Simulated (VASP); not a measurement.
# Si15SnC16 (a cell with a defect) in VASP: relaxation of the atoms with PBE

Aim: the relaxation of the atoms of Si15SnC16 (a cell with a defect) with PBE.

Everything below comes from runs of VASP 6.6.1. Logs are shortened: lines on timing, memory, paths and dates and some standing lists are left out, and cuts for length are marked.

### 1 The cell of the first run

The cell holds a defect, 32 atoms: a = 6.188 Å, b = 6.188 Å, c = 10.129 Å, α = 90.00°, β = 90.00°, γ = 120.00°.

### 2 Relaxation of the atoms, PBE, collinear spin

Input file INCAR:

```
PREC = Accurate
ENCUT = 520
EDIFF = 1E-7
ISMEAR = 0
SIGMA = 0.01
LREAL = Auto
LASPH = True
NELM = 200
ALGO = Normal
ISIF = 2
LWAVE = False
LCHARG = False
ISPIN = 2
MAGMOM = 0 0 0 0 0 0 0 0 0.01 0 0 0.01 0 0 0.01 0.01 0.03 0.07 0.05 0.03 0.04 0.02 0.09 0.05 0.03 0.03 0.03 0.02 0.06 0.02 0.05 0.05
LORBIT = 11
NUPDOWN = 1.0
GGA = PE
IBRION = 2
NSW = 100
EDIFFG = -0.03
NELECT = 137.0
GGA_COMPAT = False
NELMIN = 4
```

Input file KPOINTS:

```
Automatic mesh
0
Gamma
  1 1 1
  0.25 0.25 0.25
```

Input file POSCAR:

```
Si15SnC16
1.0
    6.1879230300      0.0000000600      0.0000000000
   -3.0939615600      5.3588985100      0.0000000000
    0.0000000000      0.0000000000     10.1287833600
Si Sn C
15 1 16
Direct
    0.3333333300      0.1666666700      0.9378448600
    0.0000000000      0.0000000000      0.6879001300
    0.0000000000      0.0000000000      0.1879001300
    0.3333333300      0.6666666700      0.9378448600
    0.1666666700      0.8333333300      0.4378448600
    0.0000000000      0.5000000000      0.6879001300
    0.0000000000      0.5000000000      0.1879001300
    0.8333333300      0.1666666700      0.9378448600
    0.6666666700      0.3333333300      0.4378448600
    0.5000000000      0.0000000000      0.6879001300
    0.5000000000      0.0000000000      0.1879001300
    0.8333333300      0.6666666700      0.9378448600
    0.6666666700      0.8333333300      0.4378448600
    0.5000000000      0.5000000000      0.6879001300
    0.5000000000      0.5000000000      0.1879001300
    0.1666666700      0.3333333300      0.4378448600
    0.3333333300      0.1666666700      0.7498071200
    0.1666666700      0.3333333300      0.2498071200
    0.0000000000      0.0000000000      0.5004468900
    0.0000000000      0.0000000000      0.0004468900
    0.3333333300      0.6666666700      0.7498071200
    0.1666666700      0.8333333300      0.2498071200
    0.0000000000      0.5000000000      0.5004468900
    0.0000000000      0.5000000000      0.0004468900
    0.8333333300      0.1666666700      0.7498071200
    0.6666666700      0.3333333300      0.2498071200
    0.5000000000      0.0000000000      0.5004468900
    0.5000000000      0.0000000000      0.0004468900
    0.8333333300      0.6666666700      0.7498071200
    0.6666666700      0.8333333300      0.2498071200
    0.5000000000      0.5000000000      0.5004468900
    0.5000000000      0.5000000000      0.0004468900
```

Potentials or basis: VASP PAW PBE potentials, release 64 (Si, Sn_d, C).

On the command line:

```
> cat potpaw_PBE.64/Si/POTCAR potpaw_PBE.64/Sn_d/POTCAR potpaw_PBE.64/C/POTCAR > POTCAR
> mpirun -np 1 vasp_std > vasp.out
```

OUTCAR:

```text
PREC = Accurate
   ENCUT = 520
   EDIFF = 1E-7
   ISMEAR = 0
   LREAL = Auto
   LASPH = True
   NELM = 200
   ISIF = 2
   ISPIN = 2
   LORBIT = 11
   NUPDOWN = 1.0
   GGA = PE
   IBRION = 2
   NSW = 100
   EDIFFG = -0.03
   NELECT = 137.0
   NELMIN = 4

 ion  position               nearest neighbor table
   1  0.333  0.167  0.938-  32 1.90  20 1.90  28 1.90  17 1.90   4 3.09   4 3.09   8 3.09   8 3.09
                            12 3.09  12 3.09  14 3.10   2 3.10  10 3.10  15 3.10   3 3.10  11 3.10
   2  0.000  0.000  0.688-  29 1.89  17 1.89  25 1.89  19 1.90   6 3.09   6 3.09  10 3.09  10 3.09
                            14 3.09  14 3.09  12 3.10   1 3.10   8 3.10  16 3.10  13 3.10   5 3.10
   3  0.000  0.000  0.188-  18 1.89  30 1.89  22 1.89  20 1.90   7 3.09   7 3.09  11 3.09  11 3.09
                            15 3.09  15 3.09  16 3.10  13 3.10   5 3.10  12 3.10   1 3.10   8 3.10
   4  0.333  0.667  0.938-  28 1.90  24 1.90  32 1.90  21 1.90   1 3.09   1 3.09  12 3.09  12 3.09
                             8 3.09   8 3.09  10 3.10   6 3.10  14 3.10  11 3.10   7 3.10  15 3.10
   5  0.167  0.833  0.438-  23 1.90  27 1.90  19 1.90  22 1.90  16 3.09  16 3.09  13 3.09  13 3.09
                             9 3.09   9 3.09   7 3.10  11 3.10   3 3.10   6 3.10  10 3.10   2 3.10
   6  0.000  0.500  0.688-  25 1.89  21 1.89  29 1.89  23 1.90   2 3.09   2 3.09  14 3.09  14 3.09
                            10 3.09  10 3.09   8 3.10   4 3.10  12 3.10   5 3.10   9 3.10  16 3.10
   7  0.000  0.500  0.188-  22 1.89  26 1.89  18 1.89  24 1.90   3 3.09   3 3.09  15 3.09  15 3.09
                            11 3.09  11 3.09   5 3.10   9 3.10  16 3.10   8 3.10   4 3.10  12 3.10
   8  0.833  0.167  0.938-  24 1.90  28 1.90  20 1.90  25 1.90  12 3.09  12 3.09   1 3.09   1 3.09
                             4 3.09   4 3.09   6 3.10  10 3.10   2 3.10   7 3.10  11 3.10   3 3.10
   9  0.667  0.333  0.438-  27 1.90  23 1.90  31 1.90  26 1.90  13 3.09  13 3.09  16 3.09  16 3.09
[... 17 lines left out ...]
  19  0.000  0.000  0.500-  16 1.90  13 1.90   5 1.90   2 1.90
  20  0.000  0.000  0.000-  12 1.90   1 1.90   8 1.90   3 1.90
  21  0.333  0.667  0.750-  10 1.89   6 1.89  14 1.89   4 1.90
  22  0.167  0.833  0.250-   7 1.89  11 1.89   3 1.89   5 1.90
[... 8 lines left out ...]
  31  0.500  0.500  0.500-  13 1.90  16 1.90   9 1.90  14 1.90
  32  0.500  0.500  0.000-   1 1.90  12 1.90   4 1.90  15 1.90

  LATTYP: Found a hexagonal cell.
 ALAT       =     6.1879230300
 C/A-ratio  =     1.6368631786

  Lattice vectors:

 A1 = (   6.1879230300,   0.0000000600,   0.0000000000)
 A2 = (  -3.0939615600,   5.3588985100,   0.0000000000)
 A3 = (   0.0000000000,   0.0000000000,  10.1287833600)

Analysis of symmetry for initial positions (statically):
=====================================================================
 Subroutine PRICEL returns:
 Original cell was already a primitive cell.

 Routine SETGRP: Setting up the symmetry group for a
 hexagonal supercell.

[... 233 lines left out ...]
  Total        1.5561181      1.5561339      8.4660004      0.0000097      0.0000005     -0.0000006
  in kB        7.4229308      7.4230063     40.3841686      0.0000462      0.0000024     -0.0000029
  external PRESSURE =      18.4100352 kB  Pullay stress =       0.0000000 kB
[... 179 lines left out ...]
  FREE ENERGIE OF THE ION-ELECTRON SYSTEM (eV)
  ---------------------------------------------------
  free  energy   TOTEN  =      -249.8041901097 eV

  energy  without entropy=     -249.8041901097  energy(sigma->0) =     -249.80419011

[... ionic steps 4 to 8 ...]

--------------------------------------- Ionic step        9  -------------------------------------------

 number of electron     137.0000004 magnetization       1.0000000

------------------------ aborting loop because EDIFF is reached ----------------------------------------
[... 127 lines left out ...]
--------------------------------------- Ionic step       11  -------------------------------------------

 number of electron     137.0000004 magnetization       1.0000000

 Free energy of the ion-electron system (eV)
  ---------------------------------------------------
  ext. energy  EPLUGINS =         0.00000000
  ---------------------------------------------------
  free energy    TOTEN  =      -249.92323015 eV

  energy without entropy =     -249.92323015  energy(sigma->0) =     -249.92323015

 E-fermi :   7.6629     XC(G=0): -11.3917

 val. band max:        7.7081677660   @ k =  -0.2500  -0.2500   0.2500
 cond. band min:       7.8198159097   @ k =   0.5000  -0.2500   0.2500
 fundamental gap:      0.1116481437
 Fermi energy:         7.7606356795

 spin component 1

 k-point     1 :       0.2500    0.2500    0.2500
  band No.  band energies     occupation
      1     -12.2325      1.00000
      2     -12.2301      1.00000
      3     -12.2218      1.00000
      4     -12.0520      1.00000
      5     -12.0516      1.00000
      6      -6.3002      1.00000
[... 487 lines left out ...]
     79      13.7982      0.00000
     80      13.8390      0.00000
 Fermi energy:         7.6629240786

 spin component 2

 k-point     1 :       0.2500    0.2500    0.2500
  band No.  band energies     occupation
      1     -12.2218      1.00000
      2     -12.2196      1.00000
      3     -12.2005      1.00000
      4     -12.0464      1.00000
      5     -12.0459      1.00000
      6      -6.2539      1.00000
[... 487 lines left out ...]
     79      13.8246      0.00000
     80      13.8572      0.00000
 [bands above 80 left out]

------------------------ aborting loop because EDIFF is reached ----------------------------------------

  FORCE on cell =-STRESS in cart. coord.  units (eV):
  Direction    XX          YY          ZZ          XY          YZ          ZX
  --------------------------------------------------------------------------------------
  -------------------------------------------------------------------------------------
  Total       -2.2886966     -2.2886921      3.8946930      0.0000031     -0.0000003      0.0000004
  in kB      -10.9174467    -10.9174252     18.5783050      0.0000148     -0.0000016      0.0000019
  external PRESSURE =      -1.0855223 kB  Pullay stress =       0.0000000 kB
[... 47 lines left out ...]
  FREE ENERGIE OF THE ION-ELECTRON SYSTEM (eV)
  ---------------------------------------------------
  free  energy   TOTEN  =      -249.9232301511 eV

  energy  without entropy=     -249.9232301511  energy(sigma->0) =     -249.92323015

 reached required accuracy - stopping structural energy minimisation

 total charge

# of ion       s       p       d       tot
------------------------------------------
    1        0.714   0.949   0.000   1.663
    2        0.718   0.954   0.000   1.673
    3        0.718   0.955   0.000   1.673
    4        0.714   0.949   0.000   1.663
    5        0.714   0.970   0.000   1.685
    6        0.718   0.954   0.000   1.673
[... 24 lines left out ...]
   31        0.867   1.676   0.000   2.543
   32        0.855   1.667   0.000   2.521
--------------------------------------------------
tot         25.534  42.495  10.214  78.243

 magnetization (x)

# of ion       s       p       d       tot
------------------------------------------
    1       -0.001   0.002   0.000   0.001
    2       -0.001   0.004   0.000   0.003
    3       -0.001   0.004   0.000   0.003
    4       -0.001   0.002   0.000   0.001
    5       -0.001   0.004   0.000   0.003
    6       -0.001   0.004   0.000   0.003
[... 24 lines left out ...]
   31        0.002   0.044   0.000   0.046
   32        0.001   0.034   0.000   0.036
--------------------------------------------------
tot          0.006   0.606   0.011   0.623
```

CONTCAR:

```text
Si15SnC16
   1.00000000000000
     6.1879230300000003    0.0000000600000000    0.0000000000000000
    -3.0939615599999999    5.3588985100000004    0.0000000000000000
     0.0000000000000000    0.0000000000000000   10.1287833599999999
  Si              Sn              C
    15     1    16
Direct
     0.3338418156459396    0.1661581832169259    0.9375322999843614
     0.9983286461557543    0.9966572964371548    0.6918838262313292
     0.9977592095313990    0.9955184158198498    0.1839910758755985
     0.3338418159334502    0.6676836349963197    0.9375322997032608
     0.1655476622988913    0.8327738305053003    0.4383313460808068
     0.9983286469269413    0.5016713523598442    0.6918838263458682
[... 24 lines left out ...]
     0.5280242452995130    0.5140121229092942    0.5074192977637736
     0.5010276779420415    0.5005138395433454    0.9979561685495781

  0.00000000E+00  0.00000000E+00  0.00000000E+00
  0.00000000E+00  0.00000000E+00  0.00000000E+00
  0.00000000E+00  0.00000000E+00  0.00000000E+00
  0.00000000E+00  0.00000000E+00  0.00000000E+00
  0.00000000E+00  0.00000000E+00  0.00000000E+00
  0.00000000E+00  0.00000000E+00  0.00000000E+00
[... 24 lines left out ...]
  0.00000000E+00  0.00000000E+00  0.00000000E+00
  0.00000000E+00  0.00000000E+00  0.00000000E+00
```

Wall time 76 min (1 thread of Intel Xeon 8259CL, shared host); peak memory 0.74 GiB.

Results:

```
Free energy                                           : -249.9232 eV
Energy gained by relaxing                             : 60.3 meV/atom
Ionic steps                                           : 11
Largest force after relaxing                          : 0.029 eV/Å
Net moment                                            : 1.00 μB per cell
Site moments                                          : Si +0.00, +0.01 (each value once); Sn +0.05; C +0.03, +0.06, +0.05, +0.04, +0.02 (each value once) μB
Valence electrons inside the program's atomic spheres : Si 1.66, 1.67, 1.69 (each value once); Sn 12.83; C 2.51, 2.54, 2.52, 2.50 (each value once)
```

Forces in eV/Å, atoms in the order of the input:
```
Si   0.004 -0.003  0.003
Si   0.000  0.008 -0.002
Si   0.000 -0.003  0.001
Si   0.000  0.005  0.003
Si  -0.015 -0.009  0.009
Si   0.007 -0.004 -0.002
Si  -0.002  0.001  0.001
Si  -0.004 -0.003  0.003
Si   0.000  0.017  0.009
Si   0.000  0.000 -0.014
Si   0.000  0.000  0.011
Si   0.000  0.000 -0.023
Si   0.015 -0.009  0.009
Si  -0.007 -0.004 -0.002
Si   0.002  0.001  0.001
Sn   0.000  0.000 -0.007
C    0.003 -0.002  0.002
C    0.000  0.000 -0.019
C    0.000  0.000 -0.013
C    0.000 -0.012  0.006
C    0.000  0.003  0.002
C   -0.009 -0.005  0.013
C    0.000  0.000 -0.013
C   -0.011  0.006  0.006
C   -0.003 -0.002  0.002
C    0.000  0.010  0.013
C    0.000  0.000 -0.024
C    0.000  0.000  0.029
C    0.000  0.000 -0.007
C    0.009 -0.005  0.013
C    0.000  0.000 -0.013
C    0.011  0.006  0.006
```

The path:
| step | energy change (eV) | largest force (eV/Å) | pressure (GPa) |
| --- | --- | --- | --- |
| 1 | 0.0000 | 6.1415 | 1.84 |
| 2 | -0.9792 | 3.2131 | 0.51 |
| 3 | -1.8106 | 0.8445 | 0.09 |
| 4 | -1.9055 | 0.3163 | -0.08 |
| 5 | -1.9065 | 0.3410 | -0.07 |
| 6 | -1.9241 | 0.1530 | -0.09 |
| 7 | -1.9242 | 0.1743 | -0.10 |
| 8 | -1.9289 | 0.0809 | -0.10 |
| 9 | -1.9289 | 0.0838 | -0.10 |
| 10 | -1.9295 | 0.0387 | -0.11 |
| 11 | -1.9296 | 0.0285 | -0.11 |

Final structure:
```
Si Sn C
1.0
     6.18792    0.00000    0.00000
    -3.09396    5.35890    0.00000
     0.00000    0.00000   10.12878
Si Sn C
15 1 16
Direct
  0.33384 0.16616 0.93753
  0.99833 0.99666 0.69188
  0.99776 0.99552 0.18399
  0.33384 0.66768 0.93753
  0.16555 0.83277 0.43833
  0.99833 0.50167 0.69188
  0.99776 0.50224 0.18399
  0.83232 0.16616 0.93753
  0.66723 0.33445 0.43833
  0.50000 0.00000 0.68798
  0.50000 0.00000 0.18758
  0.83333 0.66667 0.93855
  0.66723 0.83277 0.43833
  0.50334 0.50167 0.69188
  0.50448 0.50224 0.18399
  0.16667 0.33333 0.43807
  0.33353 0.16647 0.74996
  0.16667 0.33333 0.22997
  0.98599 0.97198 0.50742
  0.99949 0.99897 0.99796
  0.33353 0.66706 0.74996
  0.16625 0.83313 0.24976
  0.98599 0.51401 0.50742
  0.99949 0.50051 0.99796
  0.83294 0.16647 0.74996
  0.66687 0.33375 0.24976
  0.50000 0.00000 0.50067
  0.50000 0.00000 0.00055
  0.83333 0.66667 0.75411
  0.66687 0.83313 0.24976
  0.52802 0.51401 0.50742
  0.50103 0.50051 0.99796
```

Caveat: the k points lie up to 0.59 Å⁻¹ apart; the cell carries a net charge on a neutralising background, which shifts energy and pressure; the cell is charged against a uniform background, so pressure and absolute levels hang on convention; spin-orbit coupling is left out, which moves the levels of the heavy elements; the total moment is fixed, so each spin has its own Fermi level and the state may be an excited one.
